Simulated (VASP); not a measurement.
# K4Rh4O11 (a cell with a defect) in VASP: relaxation of the atoms with PBEsol

Aim: the relaxation of the atoms of K4Rh4O11 (a cell with a defect) with PBEsol.

Program: VASP 6.6.1. These are calculated values, not measurements. Logs are shortened: lines on timing, memory, paths and dates and some standing lists are left out, and cuts for length are marked.

### 1 The cell of the first run

The cell holds a defect, 19 atoms: a = 7.983 Å, b = 7.983 Å, c = 3.992 Å, α = 90.00°, β = 90.00°, γ = 90.00°.

### 2 Relaxation of the atoms, PBEsol

The input, INCAR:

```
PREC = Accurate ; ENCUT = 520
EDIFF = 1E-7 ; ISMEAR = 1
SIGMA = 0.1 ; LREAL = F
LASPH = T ; NELM = 120
ALGO = Normal ; ISIF = 2
LWAVE = F ; LCHARG = F
GGA = PS ; IBRION = 2
NSW = 60 ; EDIFFG = -0.05
GGA_COMPAT = F ; NELMIN = 4
KPAR = 4
```

The input, KPOINTS:

```
regular mesh
0
Gamma
  2 2 3
```

The input, POSCAR:

```
K4Rh4O11
1.0
    7.9831540000      0.0000000000      0.0000000000
    0.0000000000      7.9831540000      0.0000000000
    0.0000000000      0.0000000000      3.9915770000
K Rh O
4 4 11
Direct
    0.0000000000      0.0000000000      0.0000000000
    0.0000000000      0.5000000000      0.0000000000
    0.5000000000      0.0000000000      0.0000000000
    0.5000000000      0.5000000000      0.0000000000
    0.2500000000      0.2500000000      0.5000000000
    0.2500000000      0.7500000000      0.5000000000
    0.7500000000      0.2500000000      0.5000000000
    0.7500000000      0.7500000000      0.5000000000
    0.2500000000      0.2500000000      0.0000000000
    0.2500000000      0.0000000000      0.5000000000
    0.2500000000      0.7500000000      0.0000000000
    0.2500000000      0.5000000000      0.5000000000
    0.0000000000      0.7500000000      0.5000000000
    0.7500000000      0.2500000000      0.0000000000
    0.7500000000      0.0000000000      0.5000000000
    0.5000000000      0.2500000000      0.5000000000
    0.7500000000      0.7500000000      0.0000000000
    0.7500000000      0.5000000000      0.5000000000
    0.5000000000      0.7500000000      0.5000000000
```

Potentials or basis: VASP PAW PBE potentials, release 64 (K_sv, Rh_pv, O).

The run is started by

```sh
> cat potpaw_PBE.64/K_sv/POTCAR potpaw_PBE.64/Rh_pv/POTCAR potpaw_PBE.64/O/POTCAR > POTCAR
> mpirun -np 4 vasp_std > vasp.out
```

OUTCAR:

```text
PREC = Accurate
   ENCUT = 520
   EDIFF = 1E-7
   ISMEAR = 1
   LREAL = F
   LASPH = T
   NELM = 120
   ISIF = 2
   GGA = PS
   IBRION = 2
   NSW = 60
   EDIFFG = -0.05
   NELMIN = 4

 ion  position               nearest neighbor table
   1  0.000  0.000  0.000-   9 2.82  10 2.82  11 2.82  13 2.82  14 2.82  15 2.82  17 2.82  10 2.82
                            13 2.82  15 2.82   7 3.46   5 3.46   6 3.46   7 3.46   8 3.46   8 3.46
   2  0.000  0.500  0.000-   9 2.82  11 2.82  12 2.82  13 2.82  14 2.82  17 2.82  18 2.82  12 2.82
                            13 2.82  18 2.82   7 3.46   5 3.46   6 3.46   7 3.46   8 3.46   8 3.46
   3  0.500  0.000  0.000-   9 2.82  10 2.82  11 2.82  14 2.82  15 2.82  16 2.82  17 2.82  19 2.82
                            10 2.82  15 2.82  16 2.82  19 2.82   5 3.46   6 3.46   7 3.46   8 3.46
   4  0.500  0.500  0.000-   9 2.82  11 2.82  12 2.82  14 2.82  16 2.82  17 2.82  18 2.82  19 2.82
                            12 2.82  16 2.82  18 2.82  19 2.82   5 3.46   6 3.46   7 3.46   8 3.46
   5  0.250  0.250  0.500-   9 2.00  10 2.00  12 2.00  16 2.00   9 2.00   2 3.46   3 3.46   4 3.46
                             1 3.46   2 3.46   3 3.46   4 3.46   1 3.46
   6  0.250  0.750  0.500-  10 2.00  11 2.00  12 2.00  13 2.00  19 2.00  11 2.00   3 3.46   4 3.46
                             1 3.46   1 3.46   2 3.46   3 3.46   4 3.46   2 3.46
   7  0.750  0.250  0.500-  14 2.00  15 2.00  16 2.00  18 2.00  14 2.00   2 3.46   3 3.46   4 3.46
                             1 3.46   2 3.46   3 3.46   4 3.46   1 3.46
   8  0.750  0.750  0.500-  13 2.00  15 2.00  17 2.00  18 2.00  19 2.00  17 2.00   3 3.46   4 3.46
                             1 3.46   1 3.46   2 3.46   3 3.46   4 3.46   2 3.46
   9  0.250  0.250  0.000-   5 2.00   5 2.00   3 2.82   4 2.82   1 2.82   2 2.82
  10  0.250  0.000  0.500-   5 2.00   6 2.00   1 2.82   3 2.82   1 2.82   3 2.82
  11  0.250  0.750  0.000-   6 2.00   6 2.00   3 2.82   4 2.82   1 2.82   2 2.82
  12  0.250  0.500  0.500-   5 2.00   6 2.00   2 2.82   4 2.82   2 2.82   4 2.82
  13  0.000  0.750  0.500-   6 2.00   8 2.00   1 2.82   2 2.82   1 2.82   2 2.82
  14  0.750  0.250  0.000-   7 2.00   7 2.00   3 2.82   4 2.82   1 2.82   2 2.82
  15  0.750  0.000  0.500-   7 2.00   8 2.00   1 2.82   3 2.82   1 2.82   3 2.82
  16  0.500  0.250  0.500-   5 2.00   7 2.00   3 2.82   4 2.82   3 2.82   4 2.82
  17  0.750  0.750  0.000-   8 2.00   8 2.00   3 2.82   4 2.82   1 2.82   2 2.82
  18  0.750  0.500  0.500-   7 2.00   8 2.00   2 2.82   4 2.82   2 2.82   4 2.82
  19  0.500  0.750  0.500-   6 2.00   8 2.00   3 2.82   4 2.82   3 2.82   4 2.82

  LATTYP: Found a simple tetragonal cell.
 ALAT       =     7.9831540000
 C/A-ratio  =     0.5000000000

  Lattice vectors:

 A1 = (   7.9831540000,   0.0000000000,   0.0000000000)
 A2 = (   0.0000000000,   7.9831540000,   0.0000000000)
 A3 = (   0.0000000000,   0.0000000000,   3.9915770000)

Analysis of symmetry for initial positions (statically):
=====================================================================
 Subroutine PRICEL returns:
 Original cell was already a primitive cell.

 Routine SETGRP: Setting up the symmetry group for a
 simple tetragonal supercell.

 Subroutine GETGRP returns: Found  8 space group operations
 (whereof  4 operations were pure point group operations)
 out of a pool of 16 trial point group operations.

The static configuration has the point symmetry C_2v.
 The point group associated with its full space group is D_2h.

Analysis of symmetry for dynamics (positions and initial velocities):
=====================================================================
 Subroutine PRICEL returns:
 Original cell was already a primitive cell.

 Routine SETGRP: Setting up the symmetry group for a
 simple tetragonal supercell.

 Subroutine GETGRP returns: Found  8 space group operations
 (whereof  4 operations were pure point group operations)
 out of a pool of 16 trial point group operations.

The dynamic configuration has the point symmetry C_2v.
 The point group associated with its full space group is D_2h.

 Subroutine INISYM returns: Found  8 space group operations
 (whereof  4 operations are pure point group operations),
 and found     1 'primitive' translations

----------------------------------------------------------------------------------------

                                     Primitive cell

  volume of cell :     254.3862

  direct lattice vectors                    reciprocal lattice vectors
     7.983154000  0.000000000  0.000000000     0.125263774  0.000000000  0.000000000
     0.000000000  7.983154000  0.000000000     0.000000000  0.125263774  0.000000000
     0.000000000  0.000000000  3.991577000     0.000000000  0.000000000  0.250527548

[... 79 lines left out ...]
  0.500000  0.000000  0.333333      2.000000
  0.000000  0.500000  0.333333      2.000000
  0.500000  0.500000  0.333333      2.000000
   k-points           NKPTS =      8   k-points in BZ     NKDIM =      8   number of bands    NBANDS=     97
   number of dos      NEDOS =    301   number of ions     NIONS =     19
   total plane-waves  NPLWV = 108000
   dimension x,y,z NGX =    60 NGY =   60 NGZ =   30
   dimension x,y,z NGXF=   120 NGYF=  120 NGZF=   60
   ions per type =               4   4  11
   NGX,Y,Z   is equivalent  to a cutoff of  12.49, 12.49, 12.49 a.u.
   NGXF,Y,Z  is equivalent  to a cutoff of  24.99, 24.99, 24.99 a.u.
 SYSTEM =  unknown system
   PREC   = accura    normal or accurate (medium, high low for compatibility)
   ISTART =      0    job   : 0-new  1-cont  2-samecut
   ICHARG =      2    charge: 1-file 2-atom 10-const
   ISPIN  =      1    spin polarized calculation?
   LNONCOLLINEAR =      F non collinear calculations
   LSORBIT =      F    spin-orbit coupling
   LASPH  =      T    aspherical Exc in radial PAW
   ENCUT  =  520.0 eV  38.22 Ry    6.18 a.u.  14.84 14.84  7.42*2*pi/ulx,y,z
   NELM   =    120;   NELMIN=  4; NELMDL= -5     # of ELM steps
   EDIFF  = 0.1E-06   stopping-criterion for ELM
   LREAL  =      F    real-space projection
   EDIFFG = -.5E-01   stopping-criterion for IOM
   NSW    =     60    number of steps for IOM
   IBRION =      2    ionic relax: 0-MD 1-quasi-New 2-CG
   NFREE  =      1    steps in history (QN), initial steepest desc. (CG)
   ISIF   =      2    stress and relaxation
   ISYM   =      2    0-nonsym 1-usesym 2-fastsym
   POTIM  = 0.5000    time-step for ionic-motion
   TEBEG  =    0.0;   TEEND  =   0.0 temperature during run
   PSTRESS=    0.0 pullay stress
   NELECT =     162.0000    total number of electrons
   NUPDOWN=      -1.0000    fix difference up-down
   EMIN   =  10.00;   EMAX   =-10.00  energy-range for DOS
   EFERMI =   0.00;   METHOD = LEGACY
   ISMEAR =     1;   SIGMA  =   0.10  broadening in eV -4-tet -1-fermi 0-gaus
   EFERMI_NEDOS =   21; number of points for ismear=-14 and -15
   IALGO  =     38    algorithm
   IMIX   =      4    mixing-type and parameters
     AMIX     =   0.40;   BMIX     =  1.00
     AMIX_MAG =   1.60;   BMIX_MAG =  1.00
  volume/ion in A,a.u.               =      13.39        90.35
  Fermi-wavevector in a.u.,A,eV,Ry     =   1.408473  2.661629 26.991203  1.983797
  Thomas-Fermi vector in A             =   2.530628
   LORBIT       =      0    0 simple, 1 ext, 2 COOP (PROOUT), +10 PAW based schemes
   GGA     = PS    functional components
   LHFCALC =     F    Hartree Fock is set to
   AEXX    =    0.0000 exact exchange contribution
   IVDW    =     0    specifies the selected vdW correction
   LEPSILON=     F    determine dielectric tensor
   LRPA    =     F    only Hartree local field effects (RPA)
 conjugate gradient relaxation of ions
 non-spin polarized calculation
 Methfessel and Paxton  Order N= 1 SIGMA  =   0.10
  energy-cutoff  :      520.00
  volume of cell :      254.39
 maximum number of plane-waves:      6894
 NGX is ok and might be reduce to    60
   NGX = 29   NGY = 29   NGZ = 15

--------------------------------------- Ionic step        1  -------------------------------------------

 number of electron     161.9999900 magnetization

 Free energy of the ion-electron system (eV)
  ---------------------------------------------------
  ext. energy  EPLUGINS =         0.00000000
  ---------------------------------------------------
  free energy    TOTEN  =      -109.43155263 eV

  energy without entropy =     -109.40217516  energy(sigma->0) =     -109.42176014

------------------------ aborting loop because EDIFF is reached ----------------------------------------

  FORCE on cell =-STRESS in cart. coord.  units (eV):
  Direction    XX          YY          ZZ          XY          YZ          ZX
  --------------------------------------------------------------------------------------
  -------------------------------------------------------------------------------------
  Total       -9.0783214    -21.3184505    -13.0699896      0.0000000      0.0000000      0.0000000
  in kB      -57.1771637   -134.2680532    -82.3175239      0.0000000      0.0000000      0.0000000
  external PRESSURE =     -91.2542469 kB  Pullay stress =       0.0000000 kB
[... 140 lines left out ...]
  FREE ENERGIE OF THE ION-ELECTRON SYSTEM (eV)
  ---------------------------------------------------
  free  energy   TOTEN  =      -109.8866056865 eV

  energy  without entropy=     -109.8402189419  energy(sigma->0) =     -109.87114344

[... ionic steps 4 to 14 ...]

--------------------------------------- Ionic step       15  -------------------------------------------

 number of electron     161.9999945 magnetization

------------------------ aborting loop because EDIFF is reached ----------------------------------------
[... 101 lines left out ...]
--------------------------------------- Ionic step       17  -------------------------------------------

 number of electron     161.9999946 magnetization

 Free energy of the ion-electron system (eV)
  ---------------------------------------------------
  ext. energy  EPLUGINS =         0.00000000
  ---------------------------------------------------
  free energy    TOTEN  =      -110.13535188 eV

  energy without entropy =     -110.09943994  energy(sigma->0) =     -110.12338124

 E-fermi :   2.8940     XC(G=0): -10.8672

 val. band max:        2.8843458662   @ k =   0.5000   0.5000   0.3333
 cond. band min:       2.9044512428   @ k =   0.5000   0.0000   0.3333
 fundamental gap:      0.0201053766
 Fermi energy:         2.8939534530

 k-point     1 :       0.0000    0.0000    0.0000
  band No.  band energies     occupation
      1     -45.0048      2.00000
      2     -44.9969      2.00000
      3     -44.9740      2.00000
      4     -44.9735      2.00000
      5     -44.9252      2.00000
      6     -44.9246      2.00000
[... 757 lines left out ...]
     92       6.1896      0.00000
     93       9.0803      0.00000
 [bands above 93 left out]

------------------------ aborting loop because EDIFF is reached ----------------------------------------

  FORCE on cell =-STRESS in cart. coord.  units (eV):
  Direction    XX          YY          ZZ          XY          YZ          ZX
  --------------------------------------------------------------------------------------
  -------------------------------------------------------------------------------------
  Total       -5.9895461    -17.5066331    -13.1709946      0.0000000      0.0000000      0.0000000
  in kB      -37.7234119   -110.2604309    -82.9536743      0.0000000      0.0000000      0.0000000
  external PRESSURE =     -76.9791724 kB  Pullay stress =       0.0000000 kB
[... 34 lines left out ...]
  FREE ENERGIE OF THE ION-ELECTRON SYSTEM (eV)
  ---------------------------------------------------
  free  energy   TOTEN  =      -110.1353518807 eV

  energy  without entropy=     -110.0994399442  energy(sigma->0) =     -110.12338124

 reached required accuracy - stopping structural energy minimisation
```

Run time: 22 min. Hardware: 4 MPI ranks of Intel Xeon Platinum 8259CL at 2.50GHz (Skylake/Cascade Lake), shared host; peak memory 0.44 GiB.

Results:

| Item | Value |
| --- | --- |
| Free energy | -110.1354 eV |
| Energy gained by relaxing | 37.0 meV/atom |
| Ionic steps | 17 |
| Pressure after relaxing | -7.7 GPa |
| Largest force after relaxing | 0.035 eV/Å |
| Band gap on the k mesh | zero (bands 81 and 82 overlap by 0.39 eV) |

Forces on the atoms (eV/Å):
```
K    0.000 -0.020  0.000
K    0.000  0.020  0.000
K    0.000  0.012  0.000
K    0.000 -0.012  0.000
Rh  -0.035  0.000  0.000
Rh   0.024  0.000  0.000
Rh   0.035  0.000  0.000
Rh  -0.024  0.000  0.000
O    0.021  0.000  0.000
O    0.015  0.003  0.000
O   -0.016  0.000  0.000
O    0.015 -0.003  0.000
O    0.000  0.000  0.000
O   -0.021  0.000  0.000
O   -0.015  0.003  0.000
O    0.000  0.000  0.000
O    0.016  0.000  0.000
O   -0.015 -0.003  0.000
O    0.000  0.000  0.000
```

Step by step:
| step | energy change (eV) | largest force (eV/Å) | pressure (GPa) |
| --- | --- | --- | --- |
| 1 | 0.0000 | 2.3449 | -9.13 |
| 2 | -0.4486 | 0.4774 | -7.49 |
| 3 | -0.4551 | 0.4537 | -7.24 |
| 4 | -0.4557 | 0.5213 | -7.14 |
| 5 | -0.5342 | 0.3797 | -7.26 |
| 6 | -0.5879 | 0.4240 | -7.20 |
| 7 | -0.6478 | 0.3168 | -7.22 |
| 8 | -0.6054 | 0.4620 | -7.67 |
| 9 | -0.6821 | 0.2123 | -7.29 |
| 10 | -0.6897 | 0.1357 | -7.34 |
| 11 | -0.6898 | 0.1242 | -7.33 |
| 12 | -0.6964 | 0.0845 | -7.47 |
| 13 | -0.6984 | 0.1348 | -7.59 |
| 14 | -0.7026 | 0.0581 | -7.67 |
| 15 | -0.7027 | 0.0854 | -7.69 |
| 16 | -0.7037 | 0.0521 | -7.70 |
| 17 | -0.7038 | 0.0348 | -7.70 |

Final structure:
```cif
data_structure
_symmetry_space_group_name_H-M 'P 1'
_symmetry_Int_Tables_number 1
_cell_length_a 7.9832
_cell_length_b 7.9832
_cell_length_c 3.9916
_cell_angle_alpha 90.000
_cell_angle_beta 90.000
_cell_angle_gamma 90.000
_cell_volume 254.39
loop_
_atom_site_label
_atom_site_type_symbol
_atom_site_fract_x
_atom_site_fract_y
_atom_site_fract_z
_atom_site_occupancy
K1 K 0.00000 0.98775 0.00000 1
K2 K 0.00000 0.51225 0.00000 1
K3 K 0.50000 0.98995 0.00000 1
K4 K 0.50000 0.51005 0.00000 1
Rh1 Rh 0.26403 0.25000 0.50000 1
Rh2 Rh 0.24784 0.75000 0.50000 1
Rh3 Rh 0.73597 0.25000 0.50000 1
Rh4 Rh 0.75216 0.75000 0.50000 1
O1 O 0.21104 0.25000 0.00000 1
O2 O 0.23816 0.00720 0.50000 1
O3 O 0.25266 0.75000 0.00000 1
O4 O 0.23816 0.49280 0.50000 1
O5 O 0.00000 0.75000 0.50000 1
O6 O 0.78896 0.25000 0.00000 1
O7 O 0.76184 0.00720 0.50000 1
O8 O 0.50000 0.25000 0.50000 1
O9 O 0.74734 0.75000 0.00000 1
O10 O 0.76184 0.49280 0.50000 1
O11 O 0.50000 0.75000 0.50000 1
```

Caveat: the k points lie up to 0.52 Å⁻¹ apart; the PAW data sets were made with another functional, which shifts forces and pressure a little; the relaxation stopped at a loose force limit of 0.05 eV/Å, so its end isn't a converged minimum.

The gap in the log of VASP goes by the Fermi energy; the results here count the filled bands.